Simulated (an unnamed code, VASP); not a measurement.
# SiC (Moissanite 3C): VASP beside the unnamed code, part 2 of 2

One calculation is typed for both programs; each brings its own data sets. How far apart do they land? The cell is taken from a series of runs on this material, whose earlier steps may have relaxed, scaled, displaced or heated it; both programs get it as it stands.

VASP 6.6.1 and the unnamed code.

So far: Starting point; VASP: zone-centre phonons, PBE.

### Step 3. The unnamed code: zone-centre phonons, PBE

Level of this step: the unnamed code beside VASP: Kohn-Sham DFT, plane waves, PBE (unnamed code).

The unnamed code runs on its default PAW (the set named soft_2) files.

The same cell, functional and mesh now go to the unnamed code, which takes its cutoff from its data sets.

The input, input.yaml:

```yaml
crystal:
  lattice:
    - [0.0, 2.1788630447, 2.1788630447]
    - [2.1788630447, 0.0, 2.1788630447]
    - [2.1788630447, 2.1788630447, 0.0]
  atoms:
    - { symbol: Si, position: [0.0, 0.0, 0.0] }
    - { symbol: C, position: [0.25, 0.25, 0.25] }
kpoints:
  mp_grid: { grid: [12, 12, 12] }
hamiltonian:
  xc: pbe
scf:
  occupations: { method: fixed }
output:
  eigenvalues: true
phonons:
  method: dfpt
  dielectric: true
  rigid_motions: translations
  qmesh: [4, 4, 4]
  temperatures: { t_max: 1000, t_step: 50 }
  qpath:
    path:
      - [[0.0, 0.0, 0.0], [-0.5, -0.5, 0.0], [-0.375, -0.375, 0.25]]
      - [[-0.375, 0.0, 0.375], [0.0, 0.0, 0.0], [0.0, 0.0, 0.5], [-0.5, -0.25, 0.25], [-0.5, -0.5, 0.0]]
    npoints: 10
```

Command:

```console
$ dft run input.yaml --threads 2 --pin off --max-ram 5120MiB --backend cpu --events-out ev --progress --plain --runs-dir out
```

Numbers of over 12 decimals in the logs are rounded to 6 here.

The program printed:

```text
Warning: phonons: the dynamical matrix that this run interpolates holds no multipole term above the dipole-dipole one, and a site of this crystal is no centre of inversion, so its interpolated transverse optical and acoustic branches and sound speeds can stay off near Gamma, and the density of states and the thermodynamics with them. What a run solves at a wave vector of phonons.qpoints, Gamma apart, where the deck admits one, is free of this, and under fd what a larger phonons.supercell samples
Engine: dft, aarch64-unknown-linux-gnu
Pseudopotentials: kind: paw
Pseudopotential: Si, paw, valence charge 4, recommended cutoff 420 eV (normal), Si.paw
Pseudopotential: C, paw, valence charge 4, recommended cutoff 420 eV (normal), C.paw
Functional definition: PBE
  parameter kappa = 0.804
  parameter beta = 0.066725
  exchange = pbe_x(kappa = kappa, mu = beta*pi^2/3)
  correlation = pbe_c(beta = beta)
Crystal: 2 atoms, lattice volume = 20.688 Å³
Basis set: ecut = 420 eV, 411 PW (Γ), exchange–correlation on 48×48×48 points (8 copies of the dense FFT grid, shifted against one another)
Bands: 8, of which v1, the nominal top of the filled ones, is band 4 counted from 1 (3 counted from 0)
Symmetry: 24 space group operations
k-points: 280 of 1728 (irreducible under 4 space group operations, time reversal used)
Non-local potential: Si, projectors of the file, l = 0: 2, l = 1: 2, l = 2: 2
Non-local potential: C, projectors of the file, l = 0: 2, l = 1: 2, l = 2: 1
PAW form: soft (Blöchl's): semilocal exchange-correlation on the pseudo side does not see the compensation charge
PAW one-centre angular grid: Si, 110 points (default); XC on 64 Gauss nodes
PAW one-centre angular grid: C, 110 points (default); XC on 64 Gauss nodes
Initial density: superposition of atomic densities (neutral atoms: chi_scale 0, normalization atom), corrected by the library's trained network
Initial wavefunctions: pseudopotential atomic-orbital guess
Functional: x = pbe(κ = 0.804, μ = 0.219515), c = pbe(β = 0.066725)
SCF iter   1: F=—  HF=-887.157035 eV  |F-HF|=—  |Δ(HF+E_count)|=         —  Δρ=2.25e-3  dr2=1.08e-3  ethr=1.77e-3  ⟨swp⟩=4.8  Hψ=15785  notcnv=0  defer=474
preconditioner: auto → none  [insulator: Δε(μ)=1.336 eV  Ē_g=14.042 eV  n_scr=0 (ndim 8)  ℏωp=23.1 eV  f_vac=0.000  ε∞_Penn≈3.7]
SCF iter   2: F=—  HF=-887.156989 eV  |F-HF|=—  |Δ(HF+E_count)|=   4.64e-5  Δρ=8.35e-4  dr2=8.82e-5  ethr=1.35e-5  ⟨swp⟩=2.6  Hψ=5870  notcnv=0  defer=548
SCF iter   3: F=—  HF=-887.156998 eV  |F-HF|=—  |Δ(HF+E_count)|=   9.87e-6  Δρ=3.60e-4  dr2=6.68e-6  ethr=1.10e-6  ⟨swp⟩=2.6  Hψ=3319  notcnv=0  defer=374
SCF iter   4: F=—  HF=-887.157024 eV  |F-HF|=—  |Δ(HF+E_count)|=   2.57e-5  Δρ=3.87e-5  dr2=2.52e-7  ethr=8.34e-8  ⟨swp⟩=2.1  Hψ=3426  notcnv=0  defer=47
SCF iter   5: F=—  HF=-887.157024 eV  |F-HF|=—  |Δ(HF+E_count)|=   2.38e-7  Δρ=3.00e-6  dr2=1.22e-9  ethr=3.15e-9  ⟨swp⟩=2.1  Hψ=3333  notcnv=0
SCF iter   6: F=-887.157024 eV  HF=-887.157024 eV  |F-HF|=3.68e-11  |Δ(HF+E_count)|=   1.47e-9  Δρ=4.21e-7  dr2=2.44e-11  ethr=1.25e-12  ⟨swp⟩=7.0  Hψ=12875  notcnv=0
SCF 1 converged in 6 iterations: F = -887.157024 eV  dr2 = 2.44e-11
  greatest PAW one-centre occupation: 0.645 electrons in one spin orbital (limit 2), on the C atom at site 1 (counted from 0), in its partial waves of l = 0
NSCF: frozen V_eff on 1 k-points
DFPT response loops at Γ: preconditioner auto → none (the input reference at scf.mixing.eps_inf says where Resta's filter doesn't serve); β = 0.50; Broyden in place of MSR1
── the response to a field inside a basis, on 12×12×12 k-points: an SCF that follows is theirs, and a resumed run solves both again ──
Bands: 5, of which v1, the nominal top of the filled ones, is band 4 counted from 1 (3 counted from 0)
k-points: 182 of 1728 (irreducible under 6 space group operations, time reversal used)
Initial density: handed on by an earlier stage of this run
Initial wavefunctions: pseudopotential atomic-orbital guess (no wavefunctions were taken with the density)
Eigensolver: Dense (182 Hₖ)
SCF iter   1: F=—  HF=-887.158143 eV  |F-HF|=—  |Δ(HF+E_count)|=         —  Δρ=3.77e-4  dr2=4.44e-6  ethr=1.00e-1
preconditioner: auto → none  [insulator: Δε(μ)=1.519 eV  Ē_g=10.695 eV  n_scr=0 (ndim 8)  ℏωp=23.1 eV  f_vac=0.000  ε∞_Penn≈5.7]
SCF iter   2: F=—  HF=-887.158148 eV  |F-HF|=—  |Δ(HF+E_count)|=   5.30e-6  Δρ=1.87e-4  dr2=1.05e-6  ethr=5.55e-8
SCF iter   3: F=—  HF=-887.158150 eV  |F-HF|=—  |Δ(HF+E_count)|=   2.03e-6  Δρ=4.35e-5  dr2=2.11e-7  ethr=1.31e-8
SCF iter   4: F=-887.158150 eV  HF=-887.158150 eV  |F-HF|=4.93e-10  |Δ(HF+E_count)|=   7.01e-9  Δρ=3.61e-6  dr2=9.05e-10  ethr=2.63e-9
SCF 1 converged in 4 iterations: F = -887.158150 eV  dr2 = 9.05e-10
DFPT response loops at Γ: mixed as the last ones told, above
NSCF: frozen V_eff on 72 k-points
NSCF: frozen V_eff on 1872 k-points
DFPT response loops at q = (0, 0, 0.25) (fractional): mixed as the last ones told, above
NSCF: frozen V_eff on 952 k-points
[...]
Internal energy: -887.157024 eV  (E = F + TS)
E sigma→0 (E₀):  -887.157024 eV
Fermi energy:    9.481824 eV
--- Per-component energies (eV) ---
  E_band       = 28.708799
  E_kinetic    = 135.732542
  E_local      = -104.395547  (includes V_loc(G=0)·N_el)
  E_nonlocal   = 51.851839
  E_hartree    = 32.054605
  E_xc         = -105.506593
  E_vxc        = -109.374222  (∫ρ·V_xc dr)
  E_paw        = -612.092200  (= ΣΔE_a)
  E_vpaw       = -9.215004  (= ΣTr[D̂ρ^β])
  E_aug_tail   = 0.000011  (compensation charges beyond the density's cutoff)
  E_ewald      = -284.801681
  E_smearing   = -0.000000  (= −TS)
  E_closure    = 0.000000  (closes the sum)
  Σ components = -887.157024   (vs F -887.157024, Δ=0.00e0)
--- Band table (eV; the first three rows and the last of 280) ---
  k-point 0: bands = ["-5.9235", "9.4818", "9.4818", "9.4818", "15.6977", "16.7929", "16.7929", "16.7929"]
  k-point 1: bands = ["-5.7876", "8.7550", "9.3870", "9.3870", "15.9414", "16.9425", "16.9684", "16.9684"]
  k-point 2: bands = ["-5.3840", "7.1112", "9.1523", "9.1523", "15.8189", "17.3098", "17.3098", "17.8277"]
  k-point 279: bands = ["-0.6730", "2.4590", "4.4942", "4.7967", "14.6903", "18.9210", "18.9393", "19.2542"]
--- Phonons (Γ-DFPT): 2 representative perturbations + reference, on 280 of 1728 k-points (Σ response iterations 6) ---
  k mesh reduced under 4 symmetry operations, with k and −k counted as one. Each operation leaves every solved perturbation unchanged. A smaller set is not considered because the run solves the response to a homogeneous field
  ASR residual: 1.812e-4 → 0.000e0 eV/Å²; symmetrization residual: 3.270e-7 eV/Å²
  ASR residual per site (eV/Å²): 1.91e-5 1.81e-4
  Γ frequencies (cm⁻¹): 0.00 0.00 0.00 788.15 788.15 788.15
  ε∞ (high-frequency dielectric tensor):
        6.960356    -0.000000     0.000000
       -0.000000     6.960356     0.000000
        0.000000     0.000000     6.960356
  ε⁰ (static dielectric tensor: ions relaxed, cell fixed):
       10.310497    -0.000000     0.000000
       -0.000000    10.310497    -0.000000
        0.000000    -0.000000    10.310497
  ε⁰ − ε∞ (ionic part):
        3.350141     0.000000    -0.000000
        0.000000     3.350141    -0.000000
       -0.000000    -0.000000     3.350141
  softest optical mode at Γ: 788.15 cm⁻¹; the repairs (sum rule, projections) moved no ω² at Γ by more than (2.04 cm⁻¹)²
  Born effective charges Z* (e; rows j = field, columns β = displacement):
    site 0:
         2.71310    0.00000   -0.00000
        -0.00000    2.71310    0.00000
        -0.00000    0.00000    2.71310
    site 1:
        -2.71310   -0.00000    0.00000
         0.00000   -2.71310   -0.00000
         0.00000   -0.00000   -2.71310
  Z* charge neutrality: 9.928e-4 e pre-enforcement
  solved inside a basis spanned on kpoints, on 12×12×12 k-points, its susceptibility summed on 16×16×16: ε∞ is read to err by 2.0e-2, Z* by 9.6e-3 e (field_mesh: kpoints solves on kpoints); Z* is corrected for what the basis lacks
  optical modes at Γ without the LO–TO term, one row a degenerate level:
      ω (cm⁻¹)  modes    IR ((D/Å)²/amu)
        788.15      3            60.5567
  optical modes at Γ + LO–TO along q̂ = [1.0000, 0.0000, 0.0000]:
      ω (cm⁻¹)  modes    IR ((D/Å)²/amu)
        788.15      2            40.3711
        959.25      1            20.1856
  optical modes at Γ + LO–TO along q̂ = [0.0000, 1.0000, 0.0000]:
      ω (cm⁻¹)  modes    IR ((D/Å)²/amu)
        788.15      2            40.3711
        959.25      1            20.1856
  optical modes at Γ + LO–TO along q̂ = [0.0000, 0.0000, 1.0000]:
      ω (cm⁻¹)  modes    IR ((D/Å)²/amu)
        788.15      2            40.3711
        959.25      1            20.1856
--- Phonons (arbitrary-q DFPT): 8 irreducible q on the 4×4×4 mesh ---
  q = [0.0000, 0.0000, 0.0000] (star 1, of the zone-centre solve; hermiticity 3.40e-8, symmetrization 9.53e-16): -0.00 0.00 0.00 788.15 788.15 788.15
  q = [0.0000, 0.0000, 0.2500] (star 8, 2 solved perturbations on 936 of 1728 k-point pairs; hermiticity 1.77e-8, symmetrization 4.08e-15): 194.96 194.96 402.51 774.13 774.13 911.55
  q = [0.0000, 0.0000, -0.5000] (star 4, 2 solved perturbations on 476 of 1728 k-point pairs; hermiticity 1.93e-8, symmetrization 4.03e-15): 258.12 258.12 609.24 762.38 762.38 827.45
  q = [0.0000, 0.2500, 0.2500] (star 6, 4 solved perturbations in 1608 linear systems a pass and spin channel, the states on 510 of 1728 k-point pairs; hermiticity 1.47e-8, symmetrization 2.57e-15): 272.61 272.61 399.47 772.15 772.15 915.09
  q = [0.0000, 0.2500, -0.5000] (star 24, 4 solved perturbations in 5328 linear systems a pass and spin channel, the states on 1728 of 1728 k-point pairs; hermiticity 1.01e-8, symmetrization 1.65e-15): 324.45 399.73 538.99 758.26 765.47 850.96
  q = [0.0000, 0.2500, -0.2500] (star 12, 4 solved perturbations in 2892 linear systems a pass and spin channel, the states on 936 of 1728 k-point pairs; hermiticity 1.29e-8, symmetrization 3.58e-15): 285.88 393.29 484.50 754.94 776.35 868.49
  q = [0.0000, -0.5000, -0.5000] (star 3, 4 solved perturbations in 886 linear systems a pass and spin channel, the states on 280 of 1728 k-point pairs; hermiticity 4.16e-9, symmetrization 3.54e-15): 360.91 360.91 629.91 757.51 757.51 817.80
  q = [0.2500, -0.5000, -0.2500] (star 6, 4 solved perturbations in 1544 linear systems a pass and spin channel, the states on 510 of 1728 k-point pairs; hermiticity 5.41e-9, symmetrization 3.07e-15): 396.18 456.28 533.70 732.99 768.07 848.14
  sum rule: each row above includes the acoustic sum rule's correction from the zone centre's row sums; it moved no ω² by more than (2.03 cm⁻¹)²
  mesh force constants: q→R imaginary residual 1.21e-18; ASR residual 1.812e-4 → 0.000e0 eV/Å²; symmetrization residual 2.487e-14 eV/Å²
  interpolated dispersion: 63 rows × 6 modes
  density of states and harmonic sums: on the 24×24×24 q-mesh, interpolated from the force constants of a 4×4×4 supercell (with the dipole–dipole term)
  largest difference from the sums on the solved wave vectors: F 6.85e-3 eV, S 1.09e-5 and C_V 3.96e-6 eV/K
  zero-point energy: 0.219641 eV/cell   skipped modes (ω ≤ 0): 3   left out of the sums: 3.62e-5 of the cell's modes: C_V's classical limit lies that fraction below 3 k_B per atom; for a crystal, a wire or a layer, F and S can be off by more, and a phonons.interpolated_qmesh denser along its periods is the remedy for the sampling
[key lines of the parts left out:]
SCF converged after 6 iterations
Free energy (F): -887.157024 eV
```

Run time: 91 s. Hardware: 2 threads of Arm Neoverse V2, shared host.

Reading the cycles: dr2 is the Hartree energy of the density residual (eV), the measure of convergence; HF is the Harris–Foulkes estimate of the energy, which meets the free energy F at convergence.

### Step 4. Differences

Known differences besides the potentials themselves: fixed occupations in the unnamed code, narrow Gaussian smearing in VASP; VASP's run holds the zone centre alone; VASP's response is taken on the typed mesh, the unnamed code refines its own for the field response alone; the cutoff is 420 eV in the unnamed code and 600 eV in VASP. Total energies have different zeros and are not compared.

The two programs side by side:

| quantity | unnamed code | VASP | difference |
| --- | --- | --- | --- |
| ε∞ xx | 6.96 | 6.97 | -0.15 % |
| ε∞ yy | 6.96 | 6.97 | -0.15 % |
| ε∞ zz | 6.96 | 6.97 | -0.15 % |
| Born charge of Si1 (mean of the diagonal) (e) | 2.71 | 2.69 | +0.02 |
| Born charge of C2 (mean of the diagonal) (e) | -2.71 | -2.69 | -0.02 |
| optical mode 1 to 3 (cm⁻¹) | 788.1 | 788.0 | +0.02 % |

Modes are paired by rising frequency, not by their patterns, so a pair may set unlike modes beside each other; they are those without the splitting of longitudinal modes.

### Step 5. What came out

* r.m.s. difference of the optical zone-centre modes, each program's sorted by frequency (zone-centre phonons, PBE): 0.19 cm⁻¹

**Reading.** The r.m.s. difference of the optical zone-centre modes, each program's sorted by frequency is 0.19 cm⁻¹ (zone-centre phonons, PBE). Such differences can come from data sets, numerical settings and the points named under the comparisons, not from the functional's error against experiment.

[Lines on the potential files, build, host, timing and source positions are cut from VASP's logs without a mark.]

[Logs are printed without paths, hosts, clocks, repeated set-up lines and the standing remarks that a program may print on its own settings, such as how far it seeks lower states.]

[Hosts, paths, dates, database ids (printed as entryN), source tags and the programs' standing remarks are cut or masked in the printed files.]

[VASP runs that did not converge can be left out without a line of their own.]
